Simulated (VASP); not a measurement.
# La35YO54 (a cell with a defect) in VASP: single point with PBE

Aim: the single point of La35YO54 (a cell with a defect) with PBE.

All numbers are computed with VASP 6.6.1; they aren't measurements. Logs are shortened: lines on timing, memory, paths and dates and some standing lists are left out, and cuts for length are marked.

## Step 1: The cell of the first run

The cell holds a defect, 90 atoms: a = 11.822 Å, b = 11.822 Å, c = 12.376 Å, α = 90.00°, β = 90.00°, γ = 120.00°.

## Step 2: Single point, PBE

Contents of INCAR:

```
ALGO = Normal
EDIFF = 1E-6
ENCUT = 520
GGA = PE
GGA_COMPAT = F
ISIF = 2
ISMEAR = 0
LASPH = T
LCHARG = F
LMAXMIX = 6
LREAL = Auto
LWAVE = F
NBANDS = 411
NELM = 200
PREC = Accurate
SIGMA = 0.01
```

Contents of KPOINTS:

```
k-points
0
Gamma
  1 1 1
```

Contents of POSCAR:

```
La35YO54
1.0
   11.8217180592     -0.0000000912      0.0000000000
   -5.9108589506     10.2379082013      0.0000000000
    0.0000000000      0.0000000000     12.3757188400
La O Y
35 54 1
Direct
    0.2248662390      0.1124726869      0.3766056333
    0.1112436494      0.2219389397      0.1250114085
    0.2224853222      0.1103337526      0.8758474665
    0.1102377014      0.2214230811      0.6243635991
    0.2247828544      0.4449885691      0.3766113226
    0.1107636839      0.5549682256      0.1247274831
    0.2225114985      0.4447622179      0.8758309956
    0.1099915946      0.5535195975      0.6232185971
    0.2219443785      0.7772845774      0.3767037494
    0.1107565847      0.8884242561      0.1247577036
    0.2219849003      0.7773282563      0.8756531699
    0.1099433664      0.8890945189      0.6232024896
    0.5540965128      0.1125786460      0.3766622228
    0.4451034791      0.2236687290      0.1243777534
    0.5544258835      0.1104110922      0.8757791152
    0.4457503130      0.2251588203      0.6211766705
    0.4450382013      0.5540952069      0.1243477458
    0.5551555066      0.4438844341      0.8766972096
    0.4457679329      0.5531422694      0.6211513426
    0.5540393029      0.7741318728      0.3766636622
    0.4443293980      0.8884748656      0.1247968291
    0.5544604720      0.7766350267      0.8757552490
    0.4457248331      0.8891630271      0.6231589563
    0.8885240148      0.1105536577      0.3775126057
    0.7771442985      0.2218835624      0.1250068964
    0.8887324528      0.1106869518      0.8776594295
    0.7779445005      0.2212566464      0.6244259983
    0.8867724955      0.4450391975      0.3765881050
    0.7758469185      0.5542082717      0.1241937958
    0.8887134873      0.4446679931      0.8757824948
    0.7738090835      0.5531722360      0.6211404684
    0.8867534779      0.7742524472      0.3765958601
    0.7771351729      0.8878293351      0.1250329491
    0.8886728765      0.7766609946      0.8757726399
    0.7780051103      0.8894258383      0.6244282646
    0.2234328936      0.1110295791      0.1786844257
    0.1118252869      0.2222074223      0.3244081403
   -0.0000654105     -0.0007191539      0.0019830733
    0.2220548613      0.1108579092      0.6765195259
    0.1110641837      0.2218357648      0.8237912644
   -0.0012094438      0.0004099339      0.5021960143
    0.2233716437      0.4450028255      0.1786884866
    0.1103605318      0.5541850247      0.3239538834
   -0.0000313310      0.3332421671      0.0019835316
    0.2220559140      0.4438116041      0.6764974803
    0.1106778537      0.5549358265      0.8217172295
   -0.0012215622      0.3310243640      0.5021148364
    0.2219796200      0.7773103253      0.1788019813
    0.1103586233      0.8888160997      0.3239951071
    0.0014582704      0.6670563924     -0.0003398347
    0.2219451422      0.7773013536      0.6738731136
    0.1106144793      0.8883431469      0.8216662814
   -0.0039673707      0.6643106375      0.4963908654
    0.5540985735      0.1110529121      0.1788403931
    0.4490566841      0.2317635365      0.3244202076
    0.3321687324     -0.0023651149     -0.0006002202
    0.5554698698      0.1110509894      0.6762978583
    0.4439129436      0.2212972615      0.8237579677
    0.3347968597      0.0031853193      0.4963745121
    0.5554536076      0.4440974002      0.1799141287
    0.4489508805      0.5499389159      0.3243709867
    0.3338641633      0.3332871892      0.0021460015
    0.5551360486      0.4438376022      0.6813683153
    0.4439321336      0.5552399469      0.8237128541
    0.3410825606      0.3368353305      0.5009580499
    0.5541092830      0.7756949348      0.1788948809
    0.4451179183      0.8888826710      0.3241564385
    0.3322647111      0.6671634156     -0.0005350285
    0.5555202039      0.7770149093      0.6761903549
    0.4443498544      0.8884643282      0.8215284052
    0.3347289264      0.6642582501      0.4963604580
    0.8885154647      0.1105412943      0.1784847598
    0.7768688882      0.2222337807      0.3244953518
    0.6656510866     -0.0008936355      0.0022013869
    0.8887019346      0.1106828170      0.6793694982
    0.7773981025      0.2217162476      0.8237629925
    0.6684669180      0.0005774080      0.5023185307
    0.8882053072      0.4449185580      0.1786436966
    0.7678989730      0.5502004398      0.3240462071
    0.6659663755      0.3330242901      0.0020825571
    0.8881251764      0.4436774215      0.6764163975
    0.7777926332      0.5552031284      0.8238560649
    0.6619310955      0.3375765345      0.5003131277
    0.8881959929      0.7758592521      0.1786964150
    0.7768546572      0.8871820919      0.3245953682
    0.6660301563      0.6657284403      0.0020285760
    0.8880319073      0.7770171522      0.6763288074
    0.7774162672      0.8883438176      0.8236862320
    0.6616274818      0.6563926128      0.5000825486
    0.5557069015      0.4442805021      0.3688238873
```

Potentials or basis: VASP PAW PBE potentials, release 64 (La, O, Y_sv).

On the command line:

```sh
> cat potpaw_PBE.64/La/POTCAR potpaw_PBE.64/O/POTCAR potpaw_PBE.64/Y_sv/POTCAR > POTCAR
> mpirun -np 1 vasp_gam > vasp.out
```

OUTCAR:

```text
EDIFF = 1E-6
   ENCUT = 520
   GGA = PE
   ISIF = 2
   ISMEAR = 0
   LASPH = T
   LREAL = Auto
   NELM = 200
   PREC = Accurate

 ion  position               nearest neighbor table
   1  0.225  0.112  0.377-  37 2.37  49 2.38  55 2.39  36 2.45  59 2.69  65 2.77  41 2.79  90 3.92

   2  0.111  0.222  0.125-  72 2.37  42 2.38  36 2.38  37 2.47  62 2.74  44 2.74  38 2.74
   3  0.222  0.110  0.876-  58 2.36  52 2.37  40 2.37  39 2.47  56 2.74  38 2.76  62 2.77
   4  0.110  0.221  0.624-  45 2.37  39 2.37  75 2.37  40 2.47  41 2.72  47 2.72  65 2.81
   5  0.225  0.445  0.377-  37 2.37  43 2.38  61 2.39  42 2.45  71 2.69  65 2.77  47 2.79  90 3.92
[... 73 lines left out ...]
  68  0.332  0.667  0.999-  11 2.73  22 2.74   7 2.74  21 2.75   6 2.75  17 2.78
  69  0.556  0.777  0.676-  23 2.37  35 2.37  19 2.39  22 2.47
  70  0.444  0.888  0.822-  22 2.37  15 2.37  11 2.37  23 2.46
  71  0.335  0.664  0.496-  20 2.69   5 2.69   9 2.75  19 2.75   8 2.79  23 2.79
  72  0.889  0.111  0.178-  33 2.37  25 2.37   2 2.37  24 2.46
  73  0.777  0.222  0.324-  13 2.37  28 2.37  24 2.38  25 2.47
  74  0.666  0.999  0.002-  21 2.73  25 2.74  33 2.74  26 2.76  22 2.76  15 2.76
  75  0.889  0.111  0.679-  35 2.37  27 2.37   4 2.37  26 2.45
  76  0.777  0.222  0.824-  30 2.37  15 2.37  26 2.37  27 2.47
  77  0.668  0.001  0.502-  27 2.72  35 2.72  23 2.73  24 2.73  13 2.79  20 2.79
  78  0.888  0.445  0.179-  29 2.37   6 2.37  25 2.38  28 2.45
  79  0.768  0.550  0.324-  90 2.24  28 2.39  32 2.39  29 2.47
  80  0.666  0.333  0.002-  14 2.72  29 2.72  25 2.74  18 2.75  15 2.76  30 2.76
  81  0.888  0.444  0.676-   8 2.36  27 2.37  31 2.39  30 2.47
  82  0.778  0.555  0.824-  34 2.36  30 2.36  18 2.37  31 2.51
  83  0.662  0.338  0.500-  31 2.67  16 2.67  90 2.72  28 2.77  13 2.77
  84  0.888  0.776  0.179-  29 2.37  10 2.37  33 2.38  32 2.45
  85  0.777  0.887  0.325-  32 2.37  20 2.37  24 2.38  33 2.47
  86  0.666  0.666  0.002-  17 2.72  29 2.72  33 2.74  18 2.75  22 2.76  34 2.76
  87  0.888  0.777  0.676-  12 2.37  35 2.37  31 2.39  34 2.47
  88  0.777  0.888  0.824-  34 2.37  22 2.37  26 2.37  35 2.47
  89  0.662  0.656  0.500-  31 2.67  19 2.67  90 2.71  32 2.77  20 2.77
  90  0.556  0.444  0.369-  79 2.24  61 2.24  55 2.24  60 2.34  89 2.71  83 2.72  65 2.74  29 3.77
                            17 3.77  14 3.78  31 3.84  19 3.84  16 3.85  32 3.91  28 3.91  20 3.91

  LATTYP: Found a hexagonal cell.
 ALAT       =    11.8217180592
 C/A-ratio  =     1.0468629668

  Lattice vectors:

 A1 = (  11.8217180592,  -0.0000000912,   0.0000000000)
 A2 = (  -5.9108589506,  10.2379082013,   0.0000000000)
 A3 = (   0.0000000000,   0.0000000000,  12.3757188400)

Analysis of symmetry for initial positions (statically):
=====================================================================
 Subroutine PRICEL returns:
 Original cell was already a primitive cell.

 Routine SETGRP: Setting up the symmetry group for a
 hexagonal supercell.

 Subroutine GETGRP returns: Found  1 space group operations
 (whereof  1 operations were pure point group operations)
 out of a pool of 24 trial point group operations.

The static configuration has the point symmetry C_1 .

Analysis of symmetry for dynamics (positions and initial velocities):
=====================================================================
 Subroutine PRICEL returns:
 Original cell was already a primitive cell.

 Routine SETGRP: Setting up the symmetry group for a
 hexagonal supercell.

 Subroutine GETGRP returns: Found  1 space group operations
 (whereof  1 operations were pure point group operations)
 out of a pool of 24 trial point group operations.

[... 233 lines left out ...]
  0.000000  0.000000  0.000000      1.000000
   k-points           NKPTS =      1   k-points in BZ     NKDIM =      1   number of bands    NBANDS=    411
   number of dos      NEDOS =    301   number of ions     NIONS =     90
   total plane-waves  NPLWV = 777600
   dimension x,y,z NGX =    90 NGY =   90 NGZ =   96
   dimension x,y,z NGXF=   180 NGYF=  180 NGZF=  192
   ions per type =              35  54   1
   NGX,Y,Z   is equivalent  to a cutoff of  12.66, 12.66, 12.90 a.u.
   NGXF,Y,Z  is equivalent  to a cutoff of  25.31, 25.31, 25.79 a.u.
 SYSTEM =  unknown system
   PREC   = accura    normal or accurate (medium, high low for compatibility)
   ISTART =      0    job   : 0-new  1-cont  2-samecut
   ICHARG =      2    charge: 1-file 2-atom 10-const
   ISPIN  =      1    spin polarized calculation?
   LNONCOLLINEAR =      F non collinear calculations
   LSORBIT =      F    spin-orbit coupling
   LASPH  =      T    aspherical Exc in radial PAW
   ENCUT  =  520.0 eV  38.22 Ry    6.18 a.u.  21.98 21.98 23.01*2*pi/ulx,y,z
   NELM   =    200;   NELMIN=  2; NELMDL= -5     # of ELM steps
   EDIFF  = 0.1E-05   stopping-criterion for ELM
   LREAL  =      T    real-space projection
   EDIFFG = 0.1E-04   stopping-criterion for IOM
   NSW    =      0    number of steps for IOM
   IBRION =     -1    ionic relax: 0-MD 1-quasi-New 2-CG
   NFREE  =      0    steps in history (QN), initial steepest desc. (CG)
   ISIF   =      2    stress and relaxation
   ISYM   =      2    0-nonsym 1-usesym 2-fastsym
   POTIM  = 0.5000    time-step for ionic-motion
   TEBEG  =    0.0;   TEEND  =   0.0 temperature during run
   PSTRESS=    0.0 pullay stress
   NELECT =     720.0000    total number of electrons
   NUPDOWN=      -1.0000    fix difference up-down
   EMIN   =  10.00;   EMAX   =-10.00  energy-range for DOS
   EFERMI =   0.00;   METHOD = LEGACY
   ISMEAR =     0;   SIGMA  =   0.01  broadening in eV -4-tet -1-fermi 0-gaus
   EFERMI_NEDOS =   21; number of points for ismear=-14 and -15
   IALGO  =     38    algorithm
   IMIX   =      4    mixing-type and parameters
     AMIX     =   0.40;   BMIX     =  1.00
     AMIX_MAG =   1.60;   BMIX_MAG =  1.00
  volume/ion in A,a.u.               =      16.64       112.31
  Fermi-wavevector in a.u.,A,eV,Ry     =   1.282424  2.423430 22.376289  1.644611
  Thomas-Fermi vector in A             =   2.414736
   LORBIT       =      0    0 simple, 1 ext, 2 COOP (PROOUT), +10 PAW based schemes
   GGA     = PE    functional components
   LHFCALC =     F    Hartree Fock is set to
   AEXX    =    0.0000 exact exchange contribution
   IVDW    =     0    specifies the selected vdW correction
   LEPSILON=     F    determine dielectric tensor
   LRPA    =     F    only Hartree local field effects (RPA)
 non-spin polarized calculation
 Gauss-broadening in eV      SIGMA  =   0.01
  energy-cutoff  :      520.00
  volume of cell :     1497.83
 maximum number of plane-waves:     20145
 NGX is ok and might be reduce to    90
   NGX = 43   NGY = 43   NGZ = 47

 number of electron     719.9999852 magnetization

 Free energy of the ion-electron system (eV)
  ---------------------------------------------------
  ext. energy  EPLUGINS =         0.00000000
  ---------------------------------------------------
  free energy    TOTEN  =      -754.48275876 eV

  energy without entropy =     -754.48275876  energy(sigma->0) =     -754.48275876

 E-fermi :   5.7111     XC(G=0): -10.3707

 val. band max:        5.6358078827   @ k =   0.0000   0.0000   0.0000
 cond. band min:       9.5328919950   @ k =   0.0000   0.0000   0.0000
 fundamental gap:      3.8970841124
 Fermi energy:         5.7110522289

 k-point     1 :       0.0000    0.0000    0.0000
  band No.  band energies     occupation
      1     -34.4065      2.00000
      2     -24.1933      2.00000
      3     -24.1054      2.00000
      4     -24.0764      2.00000
      5     -24.0693      2.00000
      6     -24.0690      2.00000
[... 364 lines left out ...]
    371       9.9355      0.00000
    372      10.0421      0.00000
 [bands above 372 left out]

------------------------ aborting loop because EDIFF is reached ----------------------------------------

  FORCE on cell =-STRESS in cart. coord.  units (eV):
  Direction    XX          YY          ZZ          XY          YZ          ZX
  --------------------------------------------------------------------------------------
  -------------------------------------------------------------------------------------
  Total       -9.2679854     -9.2902272     -5.7306160      0.0088216     -0.0344091     -0.0126967
  in kB       -9.9136518     -9.9374432     -6.1298469      0.0094362     -0.0368062     -0.0135812
  external PRESSURE =      -8.6603140 kB  Pullay stress =       0.0000000 kB

 VOLUME and BASIS-vectors are now :
 -----------------------------------------------------------------------------
  energy-cutoff  :      520.00
  volume of cell :     1497.83
      direct lattice vectors                 reciprocal lattice vectors
    11.821718059 -0.000000091  0.000000000     0.084590074  0.048838101  0.000000000
    -5.910858951 10.237908201  0.000000000     0.000000001  0.097676203  0.000000000
     0.000000000  0.000000000 12.375718840     0.000000000  0.000000000  0.080803387

 POSITION                                       TOTAL-FORCE (eV/Angst)
 -----------------------------------------------------------------------------------
      1.99350      1.15149      4.66077         0.000262      0.000406     -0.011804
      0.00324      2.27219      1.54711         0.001471      0.000479      0.010884
      1.97799      1.12959     10.83924         0.001335      0.000672     -0.011972
     -0.00560      2.26691      7.72695        -0.001608     -0.001800      0.012722
      0.02705      4.55575      4.66084         0.000006      0.000523     -0.012990
     -1.97092      5.68171      1.54359         0.000120     -0.000540      0.011670
[... 82 lines left out ...]
      3.94173      6.72009      6.18888        -0.000820      0.003076      0.000348
      3.94333      4.54850      4.56446         0.002540      0.001058     -0.013524
 -----------------------------------------------------------------------------------
    total drift:                               -0.001236      0.002454      0.001107

  FREE ENERGIE OF THE ION-ELECTRON SYSTEM (eV)
  ---------------------------------------------------
  free  energy   TOTEN  =      -754.4827587579 eV

  energy  without entropy=     -754.4827587579  energy(sigma->0) =     -754.48275876
```

It took 24 min on 1 thread of AMD EPYC 9R45 (Zen 5), shared host; peak memory 1.5 GiB.

Results:

```
Free energy            : -754.4828 eV
Pressure               : -0.9 GPa
Largest force          : 0.026 eV/Å
Band gap on the k mesh : 3.90 eV
```

Forces in eV/Å, atoms in the order of the input:
```
La   0.000  0.000 -0.012
La   0.001  0.000  0.011
La   0.001  0.001 -0.012
La  -0.002 -0.002  0.013
La   0.000  0.001 -0.013
La   0.000 -0.001  0.012
La   0.001  0.000 -0.012
La   0.000  0.001  0.015
La   0.000 -0.001 -0.014
La   0.000  0.000  0.010
La   0.000  0.000 -0.012
La   0.001 -0.001  0.015
La   0.000  0.000 -0.015
La   0.000  0.006  0.013
La  -0.001  0.000 -0.011
La   0.001  0.005  0.018
La   0.004 -0.003  0.013
La   0.001 -0.001 -0.016
La   0.004 -0.002  0.017
La  -0.001  0.000 -0.014
La   0.000  0.000  0.012
La   0.000 -0.001 -0.010
La  -0.001  0.000  0.015
La   0.000  0.000 -0.021
La  -0.001  0.001  0.013
La   0.000  0.000 -0.010
La   0.001 -0.001  0.011
La   0.000  0.001 -0.013
La  -0.005 -0.003  0.015
La  -0.001  0.000 -0.011
La  -0.003 -0.002  0.017
La   0.001  0.000 -0.013
La   0.000 -0.003  0.012
La   0.000 -0.001 -0.011
La   0.000  0.002  0.012
O   -0.003 -0.001 -0.004
O    0.001  0.001  0.009
O    0.000 -0.001  0.000
O    0.000  0.000 -0.009
O   -0.001 -0.002  0.006
O   -0.002  0.000  0.003
O   -0.002 -0.002 -0.004
O    0.000  0.002  0.009
O    0.000 -0.001 -0.003
O    0.000  0.001 -0.009
O    0.000  0.000  0.001
O    0.000 -0.001  0.003
O    0.001  0.000 -0.001
O    0.002  0.000  0.007
O    0.001  0.000 -0.003
O    0.001 -0.001 -0.008
O   -0.001  0.000  0.002
O    0.003  0.000  0.002
O    0.003 -0.001 -0.005
O    0.001 -0.023 -0.006
O    0.000 -0.004 -0.002
O    0.001  0.001 -0.006
O   -0.001  0.002  0.010
O    0.001 -0.004  0.002
O   -0.001  0.002 -0.006
O   -0.022  0.014 -0.005
O    0.001 -0.001  0.002
O    0.000  0.002 -0.006
O    0.001  0.000  0.011
O   -0.002 -0.002 -0.003
O   -0.001  0.004 -0.003
O   -0.001  0.000  0.006
O   -0.003  0.000 -0.003
O   -0.001  0.001 -0.009
O    0.000  0.000  0.001
O   -0.002  0.000  0.001
O    0.000 -0.001 -0.002
O   -0.001  0.000  0.008
O    0.000 -0.002  0.000
O    0.001 -0.002 -0.006
O    0.000  0.000  0.006
O    0.001  0.000  0.003
O    0.001 -0.002 -0.004
O    0.019  0.014 -0.003
O    0.001 -0.001  0.002
O    0.001  0.001 -0.008
O    0.000 -0.001  0.008
O    0.000  0.000 -0.001
O    0.000  0.005 -0.003
O   -0.002  0.002  0.007
O    0.000 -0.001  0.003
O    0.001  0.001 -0.008
O    0.000  0.002  0.007
O   -0.001  0.003  0.000
Y    0.003  0.001 -0.014
```

Caveat: the k points lie up to 0.61 Å⁻¹ apart; spin-orbit coupling is left out, which moves the levels of the heavy elements.
